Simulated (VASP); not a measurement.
Input of a VASP 6.6.1 run:

The input INCAR:

```
SYSTEM = ZrBr
PREC = Accurate ; ENCUT = 520
EDIFF = 1E-6 ; ISMEAR = -1
SIGMA = 0.05 ; LREAL = .FALSE.
LASPH = .TRUE. ; NELM = 100
ALGO = Normal ; ISIF = 2
LWAVE = .FALSE. ; LCHARG = .TRUE.
LDIPOL = .TRUE. ; IDIPOL = 3
DIPOL = 0.5 0.5 0.500 ; GGA = 91
LELF = .TRUE. ; LVHAR = .TRUE.
LVACPOTAV = .TRUE.
```

KPOINTS

```
Automatic mesh
0
G
  7 7 1
  0 0 0
```

Contents of POSCAR:

```
ZrBr
1.0
    3.5312090018      0.0000000000      0.0000000000
    1.7534724933      3.0650891063      0.0000000000
    0.0000000000      0.0000000000     30.7671903649
Br Zr
4 4
Direct
    0.6649616105      0.6649616105      0.2437661649
    0.6623509904      0.6623509904      0.4420692893
    0.1073991441      0.1073991441      0.5579307107
    0.1047885241      0.1047885241      0.7562338351
    0.3308623475      0.3308623475      0.3050050943
    0.9964502534      0.9964502534      0.3808303599
    0.7732998811      0.7732998811      0.6191696401
    0.4388877871      0.4388877871      0.6949949057
```

Potentials or basis: VASP PAW PBE potentials, release 64 (Br, Zr_sv).

Run with:

```sh
$ cat potpaw_PBE.64/Br/POTCAR potpaw_PBE.64/Zr_sv/POTCAR > POTCAR
$ mpirun -np 1 vasp_std > vasp.out
```

Question: Predict the work function of the upper face.

Answer: 3.61 eV.

Question: Estimate the work function of the lower face.

Answer: 3.61 eV.

Question: Estimate the band gap on the k mesh.

Answer: None (metal or under the smearing width).

Question: Predict the largest force.

Answer: 0.059 eV/Å.

Forces in eV/Å, atoms in the order of the input:
```
Br  -0.003 -0.002 -0.058
Br   0.006  0.004  0.004
Br  -0.006 -0.004 -0.004
Br   0.003  0.002  0.058
Zr   0.000  0.000 -0.029
Zr   0.001  0.001  0.022
Zr  -0.001 -0.001 -0.022
Zr   0.000  0.000  0.029
```

Caveat: the PAW data sets were made with another functional, which shifts forces and pressure a little.

Timing: the VASP run behind this took 5.7 min of wall time on one MPI rank of Intel Xeon Platinum 8488C (Sapphire Rapids). The host was shared with other jobs.
